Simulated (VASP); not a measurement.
# GaAs (F-43m) in VASP: further runs

The runs below take GaAs through xc static, with LDA (VWN5).

Program: VASP 6.6.1. These are calculated values, not measurements. Logs are shortened: lines on timing, memory, paths and dates and some standing lists are left out, and cuts for length are marked.

## 1. The undisturbed crystal

It takes space group F-43m (No. 216, cubic). Conventional cell: a = 5.654 Å, b = 5.654 Å, c = 5.654 Å, α = 90.00°, β = 90.00°, γ = 90.00°. As (site symmetry -43m) has 4 Ga at 2.45 Å as nearest neighbours. Ga (site symmetry -43m) has 4 As at 2.45 Å as nearest neighbours.

## 2. Xc static, LDA (VWN5) (EDIFF = 1e-05; last atom moved by 0.05 Å along a1+a2+a3)

POSCAR.step1 reads:

```
GaAs
1.0
    0.0000000000      2.8548404342      2.8548404342
    2.8548404342      0.0000000000      2.8548404342
    2.8548404342      2.8548404342      0.0000000000
As Ga
1 1
Direct
    0.7500000000      0.7500000000      0.7500000000
    0.0000000000      0.0000000000      0.0000000000
```

POSCAR.step2 reads:

```
GaAs
1.0
    0.0000000000      2.8268500000      2.8268500000
    2.8268500000      0.0000000000      2.8268500000
    2.8268500000      2.8268500000      0.0000000000
As Ga
1 1
Direct
    0.7500000000      0.7500000000      0.7500000000
    0.0051059500      0.0051059500      0.0051059500
```

INCAR reads:

```
SYSTEM = GaAs
PREC = Normal
ENCUT = 520
EDIFF = 1E-5
ISMEAR = 0
SIGMA = 0.02
LREAL = .False.
LASPH = .False.
GGA_COMPAT = .False.
ALGO = Normal
NELM = 150
ISIF = 2
LWAVE = .False.
LCHARG = .False.
GGA = VW
NBANDS = 16
KPAR = 2
```

KPOINTS reads:

```
Automatic mesh
0
Gamma
  7 7 7
  0 0 0
```

Potentials or basis: VASP PAW LDA potentials, release 64 (As, Ga_d).

Started as:

```sh
$ cat potpaw_LDA.64/As/POTCAR potpaw_LDA.64/Ga_d/POTCAR > POTCAR
$ cp POSCAR.step1 POSCAR
$ mpirun -np 2 vasp_std > vasp.out
$ rm WAVECAR CHG
$ cp POSCAR.step2 POSCAR
$ mpirun -np 2 vasp_std > vasp.out
```

OUTCAR:

```text
SYSTEM = GaAs
   PREC = Normal
   ENCUT = 520
   EDIFF = 1E-5
   ISMEAR = 0
   LREAL = .False.
   LASPH = .False.
   NELM = 150
   ISIF = 2
   GGA = VW

 Found     44 irreducible k-points:

 Following reciprocal coordinates:
            Coordinates               Weight
  0.000000  0.000000  0.000000      1.000000
  0.142857  0.000000  0.000000      6.000000
  0.142857  0.142857  0.142857      2.000000
  0.285714  0.000000  0.000000      6.000000
  0.285714  0.285714  0.285714      2.000000
  0.428571  0.000000  0.000000      6.000000
   k-points           NKPTS =     44   k-points in BZ     NKDIM =     44   number of bands    NBANDS=     16
   number of dos      NEDOS =    301   number of ions     NIONS =      2
   total plane-waves  NPLWV =  13824
   dimension x,y,z NGX =    24 NGY =   24 NGZ =   24
   dimension x,y,z NGXF=    48 NGYF=   48 NGZF=   48
   ions per type =               1   1
   NGX,Y,Z   is equivalent  to a cutoff of   9.98,  9.98,  9.98 a.u.
   NGXF,Y,Z  is equivalent  to a cutoff of  19.96, 19.96, 19.96 a.u.
 SYSTEM =  GaAs
   PREC   = normal    normal or accurate (medium, high low for compatibility)
   ISTART =      0    job   : 0-new  1-cont  2-samecut
   ICHARG =      2    charge: 1-file 2-atom 10-const
   ISPIN  =      1    spin polarized calculation?
   LNONCOLLINEAR =      F non collinear calculations
   LSORBIT =      F    spin-orbit coupling
   LASPH  =      F    aspherical Exc in radial PAW
   ENCUT  =  520.0 eV  38.22 Ry    6.18 a.u.   7.43  7.43  7.43*2*pi/ulx,y,z
   NELM   =    150;   NELMIN=  2; NELMDL= -5     # of ELM steps
   EDIFF  = 0.1E-04   stopping-criterion for ELM
   LREAL  =      F    real-space projection
   EDIFFG = 0.1E-03   stopping-criterion for IOM
   NSW    =      0    number of steps for IOM
   IBRION =     -1    ionic relax: 0-MD 1-quasi-New 2-CG
   NFREE  =      0    steps in history (QN), initial steepest desc. (CG)
   ISIF   =      2    stress and relaxation
   ISYM   =      2    0-nonsym 1-usesym 2-fastsym
   POTIM  = 0.5000    time-step for ionic-motion
   TEBEG  =    0.0;   TEEND  =   0.0 temperature during run

   SCALEE = 1.0000    scale energy and forces
   PSTRESS=    0.0 pullay stress
   NELECT =      18.0000    total number of electrons
   NUPDOWN=      -1.0000    fix difference up-down
   EMIN   =  10.00;   EMAX   =-10.00  energy-range for DOS
   EFERMI =   0.00;   METHOD = LEGACY
   ISMEAR =     0;   SIGMA  =   0.02  broadening in eV -4-tet -1-fermi 0-gaus
   EFERMI_NEDOS =   21; number of points for ismear=-14 and -15
   IALGO  =     38    algorithm
   IMIX   =      4    mixing-type and parameters
     AMIX     =   0.40;   BMIX     =  1.00
     AMIX_MAG =   1.60;   BMIX_MAG =  1.00
  volume/ion in A,a.u.               =      22.59       152.44
  Fermi-wavevector in a.u.,A,eV,Ry     =   1.204628  2.276417 19.743799  1.451128
  Thomas-Fermi vector in A             =   2.340347
   LORBIT       =      0    0 simple, 1 ext, 2 COOP (PROOUT), +10 PAW based schemes
   GGA     = VW    functional components
   LHFCALC =     F    Hartree Fock is set to
   AEXX    =    0.0000 exact exchange contribution
   IVDW    =     0    specifies the selected vdW correction
   LEPSILON=     F    determine dielectric tensor
   LRPA    =     F    only Hartree local field effects (RPA)

   CSHIFT  =0.1000    complex shift for real part using Kramers Kronig

   OMEGAMAX=  -1.0    maximum frequency
 non-spin polarized calculation
 Gauss-broadening in eV      SIGMA  =   0.02
  energy-cutoff  :      520.00
  volume of cell :       45.18
 maximum number of plane-waves:      1243
   NGX = 15   NGY = 15   NGZ = 15

 number of electron      17.9999996 magnetization

 Free energy of the ion-electron system (eV)
  ---------------------------------------------------
  ext. energy  EPLUGINS =         0.00000000
  ---------------------------------------------------
  free energy    TOTEN  =        -9.51598155 eV

  energy without entropy =       -9.51598154  energy(sigma->0) =       -9.51598154

 E-fermi :   4.0173     XC(G=0):  -9.9058

 val. band max:        3.9600288276   @ k =   0.0000   0.0000   0.0000
 cond. band min:       4.0745693266   @ k =   0.0000   0.0000   0.0000
 fundamental gap:      0.1145404990
 Fermi energy:         4.0172999007

 k-point     1 :       0.0000    0.0000    0.0000
  band No.  band energies     occupation
      1     -11.1668      2.00000
      2     -11.1668      2.00000
      3     -11.1593      2.00000
      4     -11.0861      2.00000
      5     -11.0861      2.00000
      6      -8.9927      2.00000
      7       3.6994      2.00000
      8       3.6994      2.00000
      9       3.9600      1.99995
     10       4.0746      0.00005
     11       7.3564      0.00000
     12       7.5261      0.00000
     13       7.5261      0.00000
     14      11.1185      0.00000
     15      13.9709      0.00000
     16      13.9709      0.00000

 k-point     2 :       0.1429    0.0000    0.0000
  band No.  band energies     occupation
      1     -11.1833      2.00000
      2     -11.1620      2.00000
      3     -11.1544      2.00000
      4     -11.0864      2.00000
      5     -11.0863      2.00000
      6      -8.7559      2.00000
      7       1.3820      2.00000
      8       3.3959      2.00000
      9       3.6278      2.00000
     10       5.2883      0.00000
     11       7.7788      0.00000
     12       7.9931      0.00000
     13       8.0899      0.00000
     14      12.2822      0.00000
     15      12.9309      0.00000
     16      12.9417      0.00000

 k-point     3 :       0.1429    0.1429    0.1429
  band No.  band energies     occupation
      1     -11.1762      2.00000
      2     -11.1628      2.00000
      3     -11.1628      2.00000
      4     -11.0861      2.00000
      5     -11.0861      2.00000
      6      -8.7604      2.00000
      7       1.5602      2.00000
      8       3.4240      2.00000
      9       3.4240      2.00000
     10       5.1962      0.00000
     11       7.9187      0.00000
     12       7.9187      0.00000
     13       8.0756      0.00000
     14      12.2865      0.00000
     15      12.9951      0.00000
     16      12.9951      0.00000

 k-point     4 :       0.2857    0.0000    0.0000
  band No.  band energies     occupation
      1     -11.2156      2.00000
      2     -11.1522      2.00000
      3     -11.1461      2.00000
      4     -11.0857      2.00000
      5     -11.0852      2.00000
      6      -8.1100      2.00000
      7      -1.0259      2.00000
      8       2.8861      2.00000
      9       3.1239      2.00000
     10       5.0185      0.00000
     11       8.2619      0.00000
     12       8.5730      0.00000
     13      10.1671      0.00000
     14      12.4297      0.00000
     15      12.9194      0.00000
     16      13.0237      0.00000

 k-point     5 :       0.2857    0.2857    0.2857
  band No.  band energies     occupation
      1     -11.2102      2.00000
      2     -11.1549      2.00000
      3     -11.1549      2.00000
      4     -11.0849      2.00000
      5     -11.0849      2.00000
      6      -8.1331      2.00000
      7      -0.8259      2.00000
      8       2.9539      2.00000
      9       2.9539      2.00000
     10       4.8646      0.00000
     11       8.3584      0.00000
     12       8.3584      0.00000
     13      10.1935      0.00000
     14      12.3967      0.00000
     15      13.0856      0.00000
     16      13.0856      0.00000

 k-point     6 :       0.4286    0.0000    0.0000
  band No.  band energies     occupation
      1     -11.2389      2.00000
      2     -11.1461      2.00000
      3     -11.1413      2.00000
      4     -11.0835      2.00000
      5     -11.0825      2.00000
      6      -7.3639      2.00000
      7      -2.7061      2.00000
      8       2.5703      2.00000
      9       2.8167      2.00000
     10       4.7108      0.00000
     11       8.2398      0.00000
     12       8.5957      0.00000
     13      11.3884      0.00000
     14      13.2516      0.00000
     15      14.6556      0.00000
     16      14.8077      0.00000

 [... further k-points ...]
[... 5 lines left out ...]
  --------------------------------------------------------------------------------------
  -------------------------------------------------------------------------------------
  Total       -0.4249636     -0.4249636     -0.4249636     -0.1724877     -0.1724877     -0.1724877
  in kB      -15.0703744    -15.0703744    -15.0703744     -6.1168882     -6.1168882     -6.1168882
  external PRESSURE =     -15.0703744 kB  Pullay stress =       0.0000000 kB

 VOLUME and BASIS-vectors are now :
 -----------------------------------------------------------------------------
  energy-cutoff  :      520.00
  volume of cell :       45.18
      direct lattice vectors                 reciprocal lattice vectors
     0.000000000  2.826850000  2.826850000    -0.176875321  0.176875321  0.176875321
     2.826850000  0.000000000  2.826850000     0.176875321 -0.176875321  0.176875321
     2.826850000  2.826850000  0.000000000     0.176875321  0.176875321 -0.176875321

 POSITION                                       TOTAL-FORCE (eV/Angst)
 -----------------------------------------------------------------------------------
      4.24027      4.24027      4.24027         0.241076      0.241076      0.241076
      0.02887      0.02887      0.02887        -0.241076     -0.241076     -0.241076
 -----------------------------------------------------------------------------------
    total drift:                               -0.000152     -0.000152     -0.000153

  FREE ENERGIE OF THE ION-ELECTRON SYSTEM (eV)
  ---------------------------------------------------
  free  energy   TOTEN  =        -9.5159815535 eV

  energy  without entropy=       -9.5159815354  energy(sigma->0) =       -9.51598154
```

Wall time 8.1 s (2 MPI ranks of Intel Xeon 6975P-C (Granite Rapids), shared host); peak memory 0.13 GiB.

These settings aren't checked as converged: the numbers below hold their error.

Results:

```yaml
Free_energy: -9.5160 eV
Pressure: -1.5 GPa
Largest_force: 0.418 eV/Å
Band_gap_on_the_k_mesh: 0.11 eV, direct
```

Caveat: an odd mesh through Γ misses points on the zone boundary, where band edges often lie.

(Continued in part 2 of 3.)
